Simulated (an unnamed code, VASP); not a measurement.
# MoP in two plane-wave programs, part 2 of 2

Aim: how closely do two programs agree when they are given the same cell, functional and k mesh?  The cell comes out of the VASP series on this material, whose earlier steps may have relaxed, scaled or displaced it; both programs get it as it stands.

VASP 6.6.1 and the unnamed code.

So far: The structure; VASP: relaxation of cell and atoms, r2SCAN.

## Step 3: unnamed code: relaxation of cell and atoms, r2SCAN

Level of this step: the unnamed code beside VASP: Kohn-Sham DFT, plane waves, r2SCAN (unnamed code).

The unnamed code runs on its default PAW (the set named soft_2) files.

The same cell, functional, mesh and smearing now go to the unnamed code, which takes its cutoff from its data sets.

File input.yaml:

```yaml
crystal:
  lattice:
    - [3.2352103654, 0.0, 0.0]
    - [-1.6176051827, 2.801774363, 0.0]
    - [0.0, 0.0, 6.3668174739]
  atoms:
    - { symbol: Mo, position: [0.0, 0.0, 0.0], spin: 1.0 }
    - { symbol: Mo, position: [0.0, 0.0, 0.5], spin: -1.0 }
    - { symbol: P, position: [0.3333333333, 0.6666666667, 0.25] }
    - { symbol: P, position: [0.3333333333, 0.6666666667, 0.75] }
hamiltonian:
  xc: r2scan
  pseudopotentials: { kind: paw }
magnetization:
  spin_polarized: true
kpoints:
  mp_grid: { grid: [12, 12, 6] }
scf:
  occupations: { method: gaussian, width: 0.05 }
relax:
  f_tol: 0.01
  max_steps: 60
  cell: { stress_tol: 0.05 }
output:
  forces: true
  stress: true
```

Run with:

```console
> dft run input.yaml --threads 4 --pin off --max-ram 9216MiB --backend cpu --events-out ev --progress --plain --runs-dir out
```

Numbers of over 12 decimals in the logs are rounded to 6 here.

What it wrote:

```text
Engine: dft, x86_64-unknown-linux-gnu
Pseudopotentials: kind: paw
Pseudopotential: Mo, paw, valence charge 14, recommended cutoff 500 eV (meta_gga), Mo.paw
Pseudopotential: P, paw, valence charge 5, recommended cutoff 500 eV (meta_gga), P.paw
Functional definition: r2SCAN
  parameter k0 = 0.174
  parameter k1 = 0.065
  parameter a1 = 4.9479
  exchange = r2scan_x(k0 = k0, k1 = k1, a1 = a1)
  correlation = r2scan_c
Crystal: 4 atoms, lattice volume = 57.711 Å³
Basis set: ecut = 500 eV, 1469 PW (Γ), exchange–correlation on 96×96×192 points (64 copies of the dense FFT grid, shifted against one another)
Bands: 24, of which v1, the nominal top of the filled ones, is band 19 counted from 1 (18 counted from 0)
Symmetry: 12 space group operations
Space group: P-6m2 (ITA 187), of the structure as read, at distance tolerance 3.9e-5 Å
Magnetic group: BNS 187.214 (UNI 1444), of the structure as read, at distance tolerance 3.9e-5 Å
k-points: 76 of 864 (time reversal used)
Non-local potential: Mo, projectors of the file, l = 0: 3, l = 1: 2, l = 2: 2, l = 3: 1
Non-local potential: P, projectors of the file, l = 0: 2, l = 1: 2, l = 2: 2
PAW form: soft (Blöchl's): semilocal exchange-correlation on the pseudo side does not see the compensation charge
PAW frozen core: Mo, regenerated for the run's functional (the file was generated under x = pbe(κ = 0.804, μ = 0.219515), c = pbe(β = 0.066725))
PAW frozen core: P, regenerated for the run's functional (the file was generated under x = pbe(κ = 0.804, μ = 0.219515), c = pbe(β = 0.066725))
PAW one-centre angular grid: Mo, 590 points (default); XC on 160 Gauss nodes
PAW one-centre angular grid: P, 302 points (default); XC on 160 Gauss nodes
Initial density: superposition of atomic densities (chi_scale 0.1, normalization cell)
Starting moments: Σ|m| = 2 μB on 2 of 4 sites
Starting magnetic order: antiferromagnet; a translation exchanges its spin sublattices: spin-degenerate at every k-point
Initial wavefunctions: pseudopotential atomic-orbital guess
Functional: x = r2scan, c = r2scan; τ floored in thin density (d = 2e-4 eV/Å³)
SCF iter   1: F=—  HF=-11457.901249 eV  |F-HF|=—  |Δ(HF+E_count)|=         —  Δρ=4.74e-2 (↑4.74e-2 ↓4.74e-2)  dr2=6.59e0  dr2_τ=9.53e-2  dr2_m=1.22e-1  M=0.000 μB ∫|m|=0.920 μB  β_m=0.30  ethr=3.10e-3  ⟨swp⟩=6.1  Hψ=8600  notcnv=0
Mixer restart at iter 1: flushing history
preconditioner: auto → Kerker (q_TF=auto, 2.545 Å⁻¹)  [metal: Δε(μ)=0.031 eV  Ē_g=8.005 eV  σ=0.050 eV  W_gap=0.33  n_scr=22 (ndim 8)  ℏωp=22.9 eV  f_vac=0.000  D(μ)=2.67/eV (n_scr^D=22)]
spin=Collinear: Kerker preconditioning applied to the charge; magnetization (m = ρ↑ − ρ↓) channel mixes plain (no charge-response kernel on spin).
SCF iter   2: F=—  HF=-11456.790018 eV  |F-HF|=—  |Δ(HF+E_count)|=    1.11e0  Δρ=3.24e-2 (↑3.24e-2 ↓3.24e-2)  dr2=2.74e0  dr2_τ=1.36e-2  dr2_m=7.85e-2  M=0.000 μB ∫|m|=0.809 μB  β_m=0.30  ethr=3.10e-3  ⟨swp⟩=2.9  Hψ=3914  notcnv=0  defer=59  κ⁻¹=1.0e0(r=1)
SCF iter   3: F=—  HF=-11455.996766 eV  |F-HF|=—  |Δ(HF+E_count)|=   7.93e-1  Δρ=1.14e-2 (↑1.14e-2 ↓1.14e-2)  dr2=8.27e-2  dr2_τ=3.19e-3  dr2_m=2.49e-2  M=0.000 μB ∫|m|=0.550 μB  β_m=0.30  ethr=3.10e-3  ⟨swp⟩=2.9  Hψ=3640  notcnv=0  defer=59  κ⁻¹=3.7e-2(r=2)
SCF iter   4: F=—  HF=-11456.220399 eV  |F-HF|=—  |Δ(HF+E_count)|=         —  Δρ=1.10e-2 (↑1.10e-2 ↓1.10e-2)  dr2=4.93e-2  dr2_τ=2.17e-3  dr2_m=3.96e-2  M=0.000 μB ∫|m|=0.280 μB  β_m=0.30  ethr=2.18e-4  ⟨swp⟩=2.1  Hψ=2738  notcnv=0  defer=55
Mixer restart at iter 4: flushing history
SCF iter   5: F=—  HF=-11456.279019 eV  |F-HF|=—  |Δ(HF+E_count)|=   5.86e-2  Δρ=8.57e-3 (↑8.57e-3 ↓8.57e-3)  dr2=3.21e-2  dr2_τ=6.03e-4  dr2_m=2.42e-2  M=0.000 μB ∫|m|=0.232 μB  β_m=0.30  ethr=1.30e-4  ⟨swp⟩=1.1  Hψ=1829  notcnv=0  defer=56  κ⁻¹=1.0e0(r=1)
SCF iter   6: F=—  HF=-11456.356204 eV  |F-HF|=—  |Δ(HF+E_count)|=   7.72e-2  Δρ=1.63e-3 (↑1.63e-3 ↓1.63e-3)  dr2=4.03e-3  dr2_τ=6.79e-5  dr2_m=7.49e-4  M=0.000 μB ∫|m|=0.069 μB  β_m=0.30  ethr=8.44e-5  ⟨swp⟩=2.1  Hψ=3268  notcnv=0  defer=56  κ⁻¹=1.6e-2(r=2)
SCF iter   7: F=—  HF=-11456.354199 eV  |F-HF|=—  |Δ(HF+E_count)|=   2.00e-3  Δρ=8.89e-4 (↑8.89e-4 ↓8.89e-4)  dr2=1.34e-3  dr2_τ=6.99e-5  dr2_m=1.00e-4  M=0.000 μB ∫|m|=0.032 μB  β_m=0.30  ethr=1.06e-5  ⟨swp⟩=2.0  Hψ=2632  notcnv=0  defer=56  κ⁻¹=1.0e-2(r=3)
SCF iter   8: F=—  HF=-11456.356852 eV  |F-HF|=—  |Δ(HF+E_count)|=   2.65e-3  Δρ=4.45e-4 (↑4.45e-4 ↓4.45e-4)  dr2=2.72e-4  dr2_τ=1.13e-5  dr2_m=2.87e-5  M=0.000 μB ∫|m|=0.017 μB  β_m=0.30  ethr=3.51e-6  ⟨swp⟩=2.0  Hψ=2618  notcnv=0  defer=56  κ⁻¹=3.0e-4(r=4)
SCF iter   9: F=—  HF=-11456.357901 eV  |F-HF|=—  |Δ(HF+E_count)|=   1.05e-3  Δρ=1.37e-4 (↑1.37e-4 ↓1.37e-4)  dr2=2.50e-5  dr2_τ=1.18e-6  dr2_m=3.96e-6  M=0.000 μB ∫|m|=0.006 μB  β_m=0.30  ethr=7.16e-7  ⟨swp⟩=2.0  Hψ=3131  notcnv=0  defer=56  κ⁻¹=7.8e-5(r=5)
SCF iter  10: F=—  HF=-11456.357946 eV  |F-HF|=—  |Δ(HF+E_count)|=   4.55e-5  Δρ=7.88e-5 (↑7.88e-5 ↓7.88e-5)  dr2=8.47e-6  dr2_τ=1.05e-7  dr2_m=6.81e-7  M=0.000 μB ∫|m|=0.003 μB  β_m=0.30  ethr=6.58e-8  ⟨swp⟩=2.7  Hψ=3301  notcnv=0  defer=56  κ⁻¹=2.6e-5(r=6)
SCF iter  11: F=—  HF=-11456.357950 eV  |F-HF|=—  |Δ(HF+E_count)|=   3.84e-6  Δρ=3.06e-5 (↑3.06e-5 ↓3.06e-5)  dr2=1.65e-6  dr2_τ=8.02e-8  dr2_m=4.74e-8  M=0.000 μB ∫|m|=0.001 μB  β_m=0.30  ethr=2.23e-8  ⟨swp⟩=2.0  Hψ=2662  notcnv=0  defer=56  κ⁻¹=1.0e-5(r=7)
SCF iter  12: F=—  HF=-11456.357952 eV  |F-HF|=—  |Δ(HF+E_count)|=   1.48e-6  Δρ=1.12e-5 (↑1.12e-5 ↓1.12e-5)  dr2=7.03e-8  dr2_τ=2.67e-8  dr2_m=2.50e-8  M=0.000 μB ∫|m|=0.000 μB  β_m=0.30  ethr=4.33e-9  ⟨swp⟩=2.0  Hψ=3116  notcnv=0  defer=56  κ⁻¹=4.1e-7(r=8)
SCF iter  13: F=—  HF=-11456.357952 eV  |F-HF|=—  |Δ(HF+E_count)|=   1.93e-7  Δρ=5.65e-6 (↑5.65e-6 ↓5.65e-6)  dr2=1.68e-8  dr2_τ=7.21e-9  dr2_m=8.98e-9  M=0.000 μB ∫|m|=0.000 μB  β_m=0.30  ethr=1.85e-10  ⟨swp⟩=2.0  Hψ=2829  notcnv=0  defer=56  κ⁻¹=3.2e-7(r=8)
SCF iter  14: F=—  HF=-11456.357952 eV  |F-HF|=—  |Δ(HF+E_count)|=   1.62e-7  Δρ=2.32e-6 (↑2.32e-6 ↓2.32e-6)  dr2=1.27e-9  dr2_τ=1.65e-10  dr2_m=1.42e-9  M=0.000 μB ∫|m|=0.000 μB  β_m=0.30  ethr=4.41e-11  ⟨swp⟩=2.0  Hψ=3277  notcnv=0  defer=56  κ⁻¹=1.1e-7(r=8)
SCF iter  15: F=—  HF=-11456.357952 eV  |F-HF|=—  |Δ(HF+E_count)|=   3.71e-9  Δρ=8.93e-7 (↑8.93e-7 ↓8.93e-7)  dr2=4.66e-10  dr2_τ=5.61e-11  dr2_m=3.02e-10  M=0.000 μB ∫|m|=0.000 μB  β_m=0.30  ethr=3.33e-12  ⟨swp⟩=2.0  Hψ=3283  notcnv=0  defer=56  κ⁻¹=4.6e-7(r=8)
SCF iter  16: F=-11456.357952 eV  HF=-11456.357952 eV  |F-HF|=1.78e-10  |Δ(HF+E_count)|=   1.23e-9  Δρ=4.72e-7 (↑4.72e-7 ↓4.72e-7)  dr2=1.48e-10  dr2_τ=3.43e-12  dr2_m=3.21e-11  M=0.000 μB ∫|m|=0.000 μB  ethr=1.23e-12  ⟨swp⟩=1.0  Hψ=5408  notcnv=0
WARN: the starting moments were not kept: the SCF closed with an absolute magnetisation of 1.8e-5 μB, where they sum to 2 μB in size (2 sites). That is at most 0.1 of that sum. Measured as dr2_m measures the in/out step, that magnetisation stands 3.1e-11 eV from none, at or under the dr2_threshold of 1.0e-7 eV: it is no larger than a step whose dr2_m would equal this threshold. The system may hold no moment; this SCF [...]
SCF 1 converged in 16 iterations: F = -11456.357952 eV  dr2 = 1.48e-10
  greatest PAW one-centre occupation: 0.996 electrons in one spin orbital (limit 2), on the Mo atom at site 1 (counted from 0), in its partial waves of l = 0
relax step   1: F+E_penalty+E_count = -11456.35795211 eV  Δ(F+E_penalty+E_count) = +0.000e0 eV  max|allowed force component| = 9.252e-18 eV/Å  Δτ_max = 0.0000 Å  P = -0.165 GPa  Ω = 57.711 Å³  (16 SCF iters, dr2 threshold 1.00e-7 eV, accepted)
[...]
relax step   2: F+E_penalty+E_count = -11456.35798910 eV  Δ(F+E_penalty+E_count) = -3.699e-5 eV  max|allowed force component| = 2.313e-17 eV/Å  Δτ_max = 0.0000 Å  P = +0.048 GPa  Ω = 57.659 Å³  energy of the carried Pulay correction = +1.752e-5 eV  (8 SCF iters, dr2 threshold 1.09e-7 eV, accepted)
[...]
relax step   3: F+E_penalty+E_count = -11456.35798653 eV  Δ(F+E_penalty+E_count) = +2.575e-6 eV  max|allowed force component| = 3.238e-17 eV/Å  Δτ_max = 0.0000 Å  P = -0.001 GPa  Ω = 57.671 Å³  energy of the carried Pulay correction = +1.323e-5 eV  (8 SCF iters, dr2 threshold 7.24e-9 eV, accepted)
[...]
relax step   4: F+E_penalty+E_count = -11456.35797717 eV  Δ(F+E_penalty+E_count) = +9.353e-6 eV  max|allowed force component| = 4.163e-17 eV/Å  Δτ_max = 0.0000 Å  P = -0.001 GPa  Ω = 57.671 Å³  stress off target by 9.46e-3 GPa  SCF on the basis re-selected at this cell (its energy is not comparable with the rows above)  (10 SCF iters)
basis re-selected at this cell: Δ(F+E_penalty+E_count) = +9.353e-6 eV, ΔP = -0.000 GPa vs the last step (what re-selecting the basis moved, of the pressure what is left beyond the Pulay correction that the steps carried, after the strain that the cell walked since its last selection, with what the two solves' SCF thresholds leave and, on support functions, any second-order correction that the steps lacked; it is no m [...]
SCF converged after 10 iterations
Stability not checked: this state was not tested for a lower state beside it, because the mixer in use, unlike msr1, does not test its closes by its own steps (another_mixer; see scf.mixing.algorithm and scf.lower_state_search)
Magnetization: 0.0000 μB (19.0000 up, 19.0000 down)
Absolute magnetization: 0.0000 μB (∫|ρ↑−ρ↓|, with the PAW one-centre terms)
Spin contamination: 0.0000 ħ² per cell (⟨S²⟩ above its minimum at these occupations)
Per-site moments (μB) at R_I (Å): [(5.865540703957707e-9, 1.012056), (-5.865540703957707e-9, 1.012056), (0, 1.012056), (0, 1.012056)]
Free energy (F): -11456.357977 eV
Harris-Foulkes:  -11456.357977 eV  (|F-HF|=5.46e-12)
Internal energy: -11456.356053 eV  (E = F + TS)
E sigma→0 (E₀):  -11456.357015 eV
Entropy (-TS):   -0.001924 eV (-0.481 meV/atom)
Fermi energy:    17.155760 eV
--- Per-component energies (eV) ---
  E_band       = -157.111422
  E_kinetic    = 1032.507526
  E_local      = -2053.623627  (includes V_loc(G=0)·N_el)
  E_nonlocal   = 350.870635
  E_hartree    = 714.140187
  E_xc         = -478.664895
  E_vxc        = -649.940366  (∫ρ·V_xc dr)
  E_paw        = -7586.593220  (= ΣΔE_a)
  E_vpaw       = -305.396731  (= ΣTr[D̂ρ^β])
  E_aug_tail   = 0.000009  (compensation charges beyond the density's cutoff)
  E_vtau       = 40.190752  (kinetic-family band-sum trace: ∫τ·v_τ [+ j·A + Jᵃ·Aᵃ] dr)
  E_ewald      = -3434.368577
  E_core_change = -0.624092  (= ΣΔE_core)
  E_smearing   = -0.001924  (= −TS)
  E_closure    = 0.000000  (closes the sum)
  Σ components = -11456.357977   (vs F -11456.357977, Δ=0.00e0)
--- Forces (eV/Å), atoms counted from 1 ---
  atom   1  Mo    -0.00000000     0.00000000    -0.00000000
  atom   2  Mo    -0.00000000     0.00000000    -0.00000000
  atom   3  P     -0.00000000     0.00000000    -0.00000000
  atom   4  P     -0.00000000     0.00000000     0.00000000
  max |Σ_I F_I| component: 5.37e-16 eV/Å
--- Stress (GPa, compression-positive) ---
       -0.005946      -0.000000      -0.000000
        0.000000      -0.005946       0.000000
       -0.000000       0.000000       0.009456
  P = ⅓ Tr σ = -0.0008 GPa (-0.008 kbar)
--- Relaxed structure (3 steps of the walk, 3 accepted, 1 SCFs on fresh bases) ---
  F+E_penalty+E_count = -11456.35797717 eV   max|allowed force component| = 4.163e-17 eV/Å   (the final SCF, on the basis selected at the relaxed cell)
  cell:  # Å, volume = 57.6714 Å³
    - [3.234609, 0.0, 0.0]
    - [-1.617304, 2.801253, 0.0]
    - [0.0, 0.0, 6.364828]
  atoms:
    - { symbol: Mo, position: [0, -2.7755575615628914e-17, 0.0] }
    - { symbol: Mo, position: [0, -2.7755575615628914e-17, 0.5] }
    - { symbol: P, position: [0.333333, 0.666667, 0.25] }
    - { symbol: P, position: [0.333333, 0.666667, 0.75] }
```

Wall time 15 s (4 threads of INTEL XEON PLATINUM 8581C at 2.30GHz (Emerald Rapids), shared host); peak memory 0.72 GiB.

## Step 4: Differences

Known differences besides the PAW data sets themselves: VASP keeps PBE cores, the unnamed code makes them for the functional; both relaxations stop at a tolerance, which leaves soft axes loose, and VASP keeps its plane-wave basis; the cutoff is 500 eV in the unnamed code and 450 eV in VASP; the unnamed code adds a Pulay correction to the stress that steers its cell, VASP none. Total energies have different zeros and are not compared.

Both answers:

```csv
quantity,unnamed code,VASP,difference
volume (Å³),57.67,57.71,-0.07 %
"edge a after relaxation, in the typed setting (Å)",3.235,3.235,-0.02 %
"edge c after relaxation, in the typed setting (Å)",6.365,6.367,-0.03 %
```

The walks stopped with 0.00 GPa left in the unnamed code and 0.00 GPa in VASP; each walk ends within a tolerance, so the volume difference is uncertain by about these residues over the bulk modulus, most in soft cells.

## Step 5: What came out

| Property | Result |
| --- | --- |
| difference in volume (relaxation of cell and atoms, r2SCAN) | -0.068 % |

**Reading.** The difference in volume is -0.068 % (relaxation of cell and atoms, r2SCAN), within the 1.2 % picked in this series as the mark of a large difference, as far as the stopping tolerances let one tell. Differences of this kind measure data sets and numerical settings, not the functional's error against experiment.

[Lines on the potential files, build, host, timing and source positions are cut from VASP's logs without a mark.]

[Logs are printed without paths, hosts, clocks, repeated set-up lines and the standing remarks that a program may print on its own settings, such as how far it seeks lower states.]

[Hosts, paths, dates, database ids (printed as entryN), source tags and the programs' standing remarks are cut or masked in the printed files.]
